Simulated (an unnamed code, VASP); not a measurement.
**Cross-check of InNi2SbO6 between VASP and the unnamed code**

One calculation is typed for both programs; each brings its own data sets. How far apart do they land? The two relaxations start from unlike cells of this crystal (the structure described is the unnamed code's start), so only their ends are compared.

Calculated with the unnamed code; plane waves, with VASP 6.6.1 beside it; LDA, DFT+U.

## (1) The starting structure

It takes space group R3 (No. 146, trigonal). The conventional cell has a = 5.286 Å, b = 5.286 Å, c = 14.240 Å, α = 90.00°, β = 90.00°, γ = 120.00°. Nearest to In lie 6 O at 2.13 to 2.29 Å. Ni has 6 O at 2.05 to 2.15 Å nearest. Nearest to Ni lie 6 O at 2.08 to 2.16 Å. Nearest to Sb lie 6 O at 2.00 to 2.06 Å. Nearest to O lie 1 Sb at 2.00 Å and 2 Ni at 2.08 to 2.15 Å and 1 In at 2.29 Å. O has 2 Ni at 2.05 to 2.16 Å and 1 Sb at 2.06 Å and 1 In at 2.13 Å nearest. Farther neighbours and most contacts between anions are not listed.

## (2) the unnamed code: relaxation of cell and atoms, LDA, DFT+U

The unnamed code runs on its default PAW (the set named soft_2) files.

The relaxed volume is the usual yardstick between codes: in a stiff, nearly cubic crystal its relative difference is about their pressure difference at one cell divided by the bulk modulus.

Input file input.yaml:

```yaml
crystal:
  lattice:
    - [2.6431540372, 1.5260256949, 4.7466677741]
    - [-2.6431540372, 1.5260256949, 4.7466677741]
    - [0.0, -3.0520513898, 4.7466677741]
  atoms:
    - { symbol: In, position: [0.205683, 0.205683, 0.205683] }
    - { symbol: Ni, position: [0.998368, 0.998368, 0.998368], spin: -1.81 }
    - { symbol: Ni, position: [0.49317433, 0.49317433, 0.49317433], spin: 1.82 }
    - { symbol: Sb, position: [0.695951, 0.695951, 0.695951] }
    - { symbol: O, position: [0.786458, 0.083862, 0.412867] }
    - { symbol: O, position: [0.083862, 0.412867, 0.786458] }
    - { symbol: O, position: [0.412867, 0.786458, 0.083862] }
    - { symbol: O, position: [0.30214, 0.88285, 0.615045] }
    - { symbol: O, position: [0.88285, 0.615045, 0.30214] }
    - { symbol: O, position: [0.615045, 0.30214, 0.88285] }
kpoints:
  mp_grid: { grid: [6, 6, 6] }
hamiltonian:
  xc: lda
  hubbard: { sites: [{ species: Ni, l: d, u_eff: 6.2 }] }
scf:
  occupations: { method: gaussian, width: 0.1 }
output:
  forces: true
  stress: true
  eigenvalues: true
  populations: true
magnetization:
  spin_polarized: true
relax:
  adjacent_minimum: "off"
  f_tol: 0.05
  max_steps: 80
  cell: { stress_tol: 0.5 }
```

Launch:

```bash
> dft run input.yaml --threads 16 --pin off --max-ram 61440MiB --backend cuda --events-out ev --progress --plain --runs-dir out
```

Numbers of over 12 decimals in the logs are rounded to 6 here.

What it wrote:

```text
The last accepted step is kept in <dir> (removed where the run ends without a failure and the disk answers)
In: projections on atomic orbitals take those of the free atom [Kr] 4d10 5s2 5p1, of charge +0.00 (hamiltonian.pseudopotentials.projection_atoms); the dataset's partial waves leave at most 3.8e-6 of an orbital's norm unspanned inside its sphere
Ni: projections on atomic orbitals take those of the free atom [Ne] 3s2 3p6 3d8 4s2, of charge +0.00 (hamiltonian.pseudopotentials.projection_atoms); the dataset's partial waves leave at most 1.6e-6 of an orbital's norm unspanned inside its sphere
Sb: projections on atomic orbitals take those of the free atom [Kr] 4d10 5s2 5p3, of charge +0.00 (hamiltonian.pseudopotentials.projection_atoms); the dataset's partial waves leave at most 3.6e-6 of an orbital's norm unspanned inside its sphere
O: projections on atomic orbitals take those of the free atom [He] 2s2 2p4, of charge +0.00 (hamiltonian.pseudopotentials.projection_atoms); the dataset's partial waves leave at most 1.9e-8 of an orbital's norm unspanned inside its sphere
Engine: dft, aarch64-unknown-linux-gnu
Pseudopotentials: kind: paw
Pseudopotential: In, paw, valence charge 13, recommended cutoff 420 eV (normal), In.paw
Pseudopotential: Ni, paw, valence charge 18, recommended cutoff 420 eV (normal), Ni.paw
Pseudopotential: Sb, paw, valence charge 15, recommended cutoff 420 eV (normal), Sb.paw
Pseudopotential: O, paw, valence charge 6, recommended cutoff 420 eV (normal), O.paw
Functional definition: SPW92
  exchange = slater_x
  correlation = pw_c
[...]
k-point 39 ↓: bands = ["-92.0706", "-90.2340", "-52.9082", "-52.9082", "-52.7889", "-51.0925", "-51.0925", "-51.0921", "-18.1897", "-18.1897", "-18.0212", "-17.9932", "-17.9932", "-8.3483", "-7.4428", "-6.9130", "-6.9130", "-6.0261", "-6.0261", "-2.1546", "-2.0864", "-2.0864", "-1.8881", "-1.8881", "2.1216", "4.0099", "4.4154", "4.4154", "5.0563", "5.0563", "5.5556", "5.6288", "5.6288", "5.8892", "6.8159", "6.8159" [...]
Occupation matrices written to <dir>
--- Relaxed structure (4 steps of the walk, 4 accepted, 1 SCFs on fresh bases) ---
  F+E_penalty+E_count = -26665.02190224 eV   max|allowed force component| = 4.739e-2 eV/Å   (the final SCF, on the basis selected at the relaxed cell)
  cell:  # Å, volume = 107.6265 Å³
    - [2.589460, 1.495026, 4.633511]
    - [-2.589460, 1.495026, 4.633511]
    - [-7.504508724065661e-19, -2.990051, 4.633511]
  atoms:
    - { symbol: In, position: [0.205841, 0.205841, 0.205841] }
    - { symbol: Ni, position: [0.998850, 0.998850, 0.998850] }
    - { symbol: Ni, position: [0.493720, 0.493720, 0.493720] }
    - { symbol: Sb, position: [0.696680, 0.696680, 0.696680] }
    - { symbol: O, position: [0.785599, 0.087729, 0.409923] }
    - { symbol: O, position: [0.087729, 0.409923, 0.785599] }
    - { symbol: O, position: [0.409923, 0.785599, 0.087729] }
    - { symbol: O, position: [0.299559, 0.881482, 0.617016] }
    - { symbol: O, position: [0.881482, 0.617016, 0.299559] }
    - { symbol: O, position: [0.617016, 0.299559, 0.881482] }
--- Löwdin populations: 10 sites ---
  site symbol       q [e]    m [muB]
     0     In     12.0074    -0.0019
     1     Ni     16.7826    -1.6261
     2     Ni     16.7703     1.6384
     3     Sb     12.8606    -0.0002
     4      O      6.8487    -0.0029
     5      O      6.8487    -0.0029
     6      O      6.8487    -0.0029
     7      O      6.8395    -0.0007
     8      O      6.8395    -0.0007
     9      O      6.8395    -0.0007
  spilling = 0.005144 (of n_electrons = 100.000000)
```

Run time: 9.5 s. Hardware: 1 × NVIDIA GB200 with 16 threads of Arm Neoverse V2, shared host; peak memory 1.4 GiB.

## (3) VASP: relaxation of cell and atoms, LDA, DFT+U

Its own start cell and the same functional (in two slightly different forms), mesh and smearing now go to VASP, with its own data sets.

Lines of VASP's logs that name or quote its potential files are left out.

Input file INCAR:

```
SYSTEM = InNi2SbO6
PREC = Accurate
ENCUT = 600
EDIFF = 1E-07
NELM = 200
ISMEAR = 0
SIGMA = 0.1
LREAL = .FALSE.
ALGO = Normal
GGA = CA
NBANDS = 53
ISPIN = 2
MAGMOM = -0 -1.63 1.64 0 -0.01 -0.01 -0.01 0 0 0
LDAU = .TRUE.
LDAUTYPE = 2
LDAUL = -1 2 -1 -1
LDAUU = 0 6.2 0 0
LDAUJ = 0 0 0 0
LDAUPRINT = 1
LASPH = .TRUE.
LMAXMIX = 4
LORBIT = 11
LWAVE = .FALSE.
LCHARG = .FALSE.
ISIF = 3
IBRION = 2
NSW = 80
EDIFFG = -0.005
GGA_COMPAT = .FALSE.
NELMIN = 4
KPAR = 2
```

Input file POSCAR:

```
InNi2SbO6
1.0
    2.5655607886      1.4812235417      4.5956871393
   -2.5655573444      1.4812295073      4.5956871393
   -0.0000034442     -2.9624521100      4.5956871495
In Ni Sb O
1 2 1 6
Direct
    0.2071986903      0.2071986903      0.2071987577
    0.9998577986      0.9998577986      0.9998581258
    0.4949115274      0.4949115274      0.4949116890
    0.6973292038      0.6973292038      0.6973294318
    0.7810096102      0.0955859707      0.4049254983
    0.0955859072      0.4049252957      0.7810098763
    0.4049252325      0.7810098618      0.0955859849
    0.2937501277      0.8769761552      0.6248531968
    0.8769761545      0.6248528736      0.2937504516
    0.6248528916      0.2937501451      0.8769764430
```

Input file KPOINTS:

```
Automatic mesh
0
Gamma
6 6 6
0 0 0
```

Potentials, in the order of the species: In_d, Ni, Sb and O (LDA family, release 64).

Launch:

```bash
> mpirun -np 2 vasp_std
```

What it wrote:

```text
[banner, memory and clock lines left out]
running    2 mpi-ranks, on    1 nodes
 distrk:  each k-point on    1 cores,    2 groups
 distr:  one band on    1 cores,    1 groups

 POSCAR found type information on POSCAR InNiSbO
 POSCAR found :  4 types and      10 ions
 LDA part: xc-table for (Slater(with rela. corr.)+CA(PZ))
 , standard interpolation
 POSCAR, INCAR and KPOINTS ok, starting setup
 FFT: planning ... GRIDC
 FFT: planning ... GRID_SOFT
 FFT: planning ... GRID
 WAVECAR not read
 entering main loop
       N       E                     dE             d eps       ncg     rms          rms(c)
DAV:   1     0.955227996883E+03    0.95523E+03   -0.36006E+04  8528   0.193E+03
DAV:   2     0.101348524983E+03   -0.85388E+03   -0.78814E+03  8936   0.511E+02
DAV:   3    -0.595305894766E+02   -0.16088E+03   -0.15482E+03  9556   0.216E+02
DAV:   4    -0.695011772911E+02   -0.99706E+01   -0.98257E+01 10332   0.559E+01
DAV:   5    -0.697838384881E+02   -0.28266E+00   -0.28178E+00 10680   0.103E+01    0.322E+01
DAV:   6    -0.627774284163E+02    0.70064E+01   -0.54921E+01 13283   0.929E+01    0.320E+01
DAV:   7    -0.637579191836E+02   -0.98049E+00   -0.12987E+01 10829   0.542E+01    0.151E+01
DAV:   8    -0.639744883404E+02   -0.21657E+00   -0.25178E+00 11808   0.132E+01    0.108E+01
DAV:   9    -0.640435081580E+02   -0.69020E-01   -0.35841E-01 10561   0.966E+00    0.459E+00
DAV:  10    -0.640583018199E+02   -0.14794E-01   -0.98675E-02 15776   0.510E+00    0.102E+00
DAV:  11    -0.640618712375E+02   -0.35694E-02   -0.55704E-02  9618   0.156E+00    0.778E-01
DAV:  12    -0.640633485003E+02   -0.14773E-02   -0.17139E-03 13192   0.718E-01    0.302E-01
DAV:  13    -0.640635937743E+02   -0.24527E-03   -0.83939E-04 13176   0.370E-01    0.967E-02
DAV:  14    -0.640636090772E+02   -0.15303E-04   -0.32089E-04 10687   0.143E-01    0.587E-02
DAV:  15    -0.640636180415E+02   -0.89643E-05   -0.75981E-05 11347   0.826E-02    0.265E-02
DAV:  16    -0.640636287168E+02   -0.10675E-04   -0.20185E-05 12219   0.450E-02    0.117E-02
DAV:  17    -0.640636324905E+02   -0.37737E-05   -0.50707E-06 12248   0.252E-02    0.962E-03
DAV:  18    -0.640636363996E+02   -0.39091E-05   -0.48822E-06 12169   0.218E-02    0.657E-03
DAV:  19    -0.640636402396E+02   -0.38399E-05   -0.67961E-06 12283   0.261E-02    0.374E-03
DAV:  20    -0.640636424189E+02   -0.21793E-05   -0.49491E-06 12121   0.194E-02    0.303E-03
DAV:  21    -0.640636435338E+02   -0.11149E-05   -0.24914E-06 11100   0.143E-02    0.208E-03
DAV:  22    -0.640636443911E+02   -0.85729E-06   -0.36321E-06 10978   0.177E-02    0.113E-03
DAV:  23    -0.640636445868E+02   -0.19575E-06   -0.82634E-07  9419   0.670E-03    0.796E-04
DAV:  24    -0.640636446820E+02   -0.95129E-07   -0.54779E-07  6321   0.689E-03
   1 F= -.64063645E+02 E0= -.64063645E+02  d E =-.640636E+02  mag=    -0.0000
 curvature:   0.00 expect dE= 0.000E+00 dE for cont linesearch  0.000E+00
 trial: gam= 0.00000 g(F)=  0.383E-05 g(S)=  0.332E-04 ort = 0.000E+00 (trialstep = 0.100E+01)
 search vector abs. value=  0.370E-04
 bond charge predicted
       N       E                     dE             d eps       ncg     rms          rms(c)
DAV:   1    -0.640638924559E+02   -0.24787E-03   -0.65446E-03 11178   0.864E-01    0.135E-01
DAV:   2    -0.640636720034E+02    0.22045E-03   -0.93565E-04 10085   0.449E-01    0.825E-02
DAV:   3    -0.640636540985E+02    0.17905E-04   -0.88885E-05 12474   0.145E-01    0.484E-02
DAV:   4    -0.640636506627E+02    0.34357E-05   -0.14135E-05 13200   0.394E-02    0.194E-02
DAV:   5    -0.640636485525E+02    0.21102E-05   -0.24767E-06 14592   0.294E-02    0.107E-02
DAV:   6    -0.640636483456E+02    0.20692E-06   -0.17462E-06 10736   0.174E-02    0.395E-03
DAV:   7    -0.640636483521E+02   -0.65411E-08   -0.40106E-07  8572   0.536E-03
   2 F= -.64063648E+02 E0= -.64063648E+02  d E =-.367014E-05  mag=    -0.0000
 trial-energy change:   -0.000004  1 .order   -0.000002   -0.000037    0.000034
 step:   0.5659(harm=  0.5221)  dis= 0.00009  next Energy=   -64.063656 (dE=-0.108E-04)
 bond charge predicted
       N       E                     dE             d eps       ncg     rms          rms(c)
DAV:   1    -0.640637020063E+02   -0.53661E-04   -0.12329E-03 11163   0.378E-01    0.586E-02
DAV:   2    -0.640636600888E+02    0.41918E-04   -0.17927E-04 10033   0.197E-01    0.360E-02
DAV:   3    -0.640636566719E+02    0.34168E-05   -0.16870E-05 12452   0.633E-02    0.211E-02
DAV:   4    -0.640636560117E+02    0.66022E-06   -0.26806E-06 13192   0.171E-02    0.844E-03
DAV:   5    -0.640636555906E+02    0.42115E-06   -0.32988E-07  9552   0.129E-02    0.459E-03
DAV:   6    -0.640636555635E+02    0.27076E-07   -0.50175E-07  7921   0.826E-03
   3 F= -.64063656E+02 E0= -.64063656E+02  d E =-.108815E-04  mag=    -0.0000
 curvature:  -0.26 expect dE=-0.119E-05 dE for cont linesearch -0.302E-06
 trial: gam= 0.00000 g(F)=  0.224E-05 g(S)=  0.235E-05 ort =-0.657E-05 (trialstep = 0.913E+00)
 search vector abs. value=  0.459E-05
 reached required accuracy - stopping structural energy minimisation
```

(Continued in part 2 of 2.)

[Lines on the potential files, build, host, timing and source positions are cut from VASP's logs without a mark.]

[Logs are printed without paths, hosts, clocks, repeated set-up lines and the standing remarks that a program may print on its own settings, such as how far it seeks lower states.]

[Hosts, paths, dates, database ids (printed as entryN), source tags and the programs' standing remarks are cut or masked in the printed files.]

[VASP runs that did not converge can be left out without a line of their own.]
